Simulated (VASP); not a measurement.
Wanted: the native input for a VASP 6.6.1 run.

```yaml
Task: single point
Functional: PBEsol
Dispersion: D4
Potentials_or_basis: VASP PAW PBE potentials, release 64 (In_d, Ag)
Cutoff: 520 eV
k_mesh: 7 × 7 × 7
Occupations: fermi-dirac, width 0.1 eV
Spin: no spin polarisation
Dipole_correction: no
Further_INCAR_settings: ALGO = Normal; EDIFF = 1e-07; NBANDS = 19
```

The structure of InAg lies in POSCAR:

```
InAg
1.0
    3.3248719630      0.0000000000      0.0000000000
    0.0000000000      3.3248719630      0.0000000000
    0.0000000000      0.0000000000      3.3248719630
In Ag
1 1
Direct
    0.5000000000      0.5000000000      0.5000000000
    0.0000000000      0.0000000000      0.0000000000
```

One way to write it, as run:

INCAR

```
SYSTEM = InAg
PREC = Accurate
ENCUT = 520
EDIFF = 1E-7
ISMEAR = -1
SIGMA = 0.1
LREAL = .FALSE.
LASPH = .TRUE.
NELM = 100
ALGO = Normal
ISIF = 2
LWAVE = .FALSE.
LCHARG = .FALSE.
GGA = PS
IVDW = 13
NBANDS = 19
```

KPOINTS

```
regular mesh
0
G
  7 7 7
  0 0 0
```

Potentials or basis: VASP PAW PBE potentials, release 64 (In_d, Ag).

Run with:

```bash
$ cat potpaw_PBE.64/In_d/POTCAR potpaw_PBE.64/Ag/POTCAR > POTCAR
$ mpirun -np 1 vasp_std > vasp.out
```

It gave:

The pressure is 5.0 GPa and the band gap on the k mesh is zero (band 12 reaches 13.38 eV, above the bottom of band 13 at 9.81 eV). The dispersion energy per atom is -0.303 eV.

Caveat: the PAW data sets were made with another functional, which shifts forces and pressure a little; spin-orbit coupling is left out, which moves the levels of the heavy elements; pairwise dispersion overbinds metals, which lowers pressure and volume.

It took 20 s on 1 thread of AMD EPYC 7R13 (shared host), peak memory 0.13 GiB.
